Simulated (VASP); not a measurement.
## HfPbO3: pressure against volume scale, fitted and tested on a withheld row

System: HfPbO3, 1 Hf, 1 Pb and 3 O in the cell, space group Pm-3m. From the study “A VASP study of HfPbO3 (optB86b-vdW): structure first, properties next”.

Method: optB86b-vdW; plane waves and PAW (Hf_pv, Pb_d, O) (VASP 6.6.1). Settings shared by all rows: PAW datasets (Hf_pv, Pb_d, O), PAW release PBE 64, 6×6×6 k-mesh, ENCUT 520 eV, ISMEAR 0, SIGMA 0.05 eV. Spin-orbit coupling is left out, and with elements this heavy it would split and shift bands near the edges, and it can change the kind of a small gap. No search among competing phases was made, and a listed structure need not be the one stable at ambient conditions. All values are for a static lattice at zero temperature.

Computed values, one withheld:

| volume scale | pressure (GPa) |
| --- | --- |
| 0.94 | 12.45 |
| 0.96 | 7.83 |
| 0.98 | ? |
| 1 | -0.02 |
| 1.02 | -3.35 |
| 1.04 | -6.34 |
| 1.06 | -9.02 |

**Question.** What pressure should the row at volume scale = 0.98 hold? Fit a suitable law to the other rows.

**Law.** The bulk modulus is B = −dP/d ln V, and it changes with volume, so the pressure is fitted as a parabola in u = ln(V/1). In symbols, P = c0 + c1 u + c2 u², with pressure in GPa.

**Fit.** Least squares on 6 rows gives c0 = -0.014591, c1 = -176.99 and c2 = 390.058.

| volume scale | u | computed | fit | computed − fit |
| --- | --- | --- | --- | --- |
| 0.94 | -0.061875 | 12.45 | 12.430 | 0.020 |
| 0.96 | -0.040822 | 7.83 | 7.861 | -0.031 |
| 1 | 0 | -0.02 | -0.015 | -0.005 |
| 1.02 | 0.019803 | -3.35 | -3.366 | 0.016 |
| 1.04 | 0.039221 | -6.34 | -6.356 | 0.016 |
| 1.06 | 0.058269 | -9.02 | -9.003 | -0.017 |

At V = 1, where u = 0, the slope gives B = −dP/d ln V = 177 GPa. The fit crosses zero pressure at u = -8.2e-5, V = 0.9999.

**Prediction.** At volume scale = 0.98, u = -0.020203, so the law predicts 3.720 GPa. The computed value is 3.69 GPa, 0.030 below the prediction (0.8 % of it). The row lies between fitted rows, so this is an interpolation. The miss is 1.6 times the rms residual of the fit, 0.019.

Measured cost of this study's runs, whether or not they are used above (VASP, SCF, optB86b-vdW, HfPbO3, 5 atoms, k-mesh 6×6×6, cutoff 520 eV): 7 runs, 34 to 59 s each, on 4 MPI ranks of Intel Xeon Platinum 8488C (Sapphire Rapids), shared host.

[Hosts, paths, dates, database ids (printed as entryN), source tags and the programs' standing remarks are cut or masked in the printed files.]

[A measured line is paired with the nearest computed mode of its activity, which favours agreement.]

[In band tables of VASP the shares of atoms and orbitals are scaled to a sum of 1 inside the atoms' spheres.]
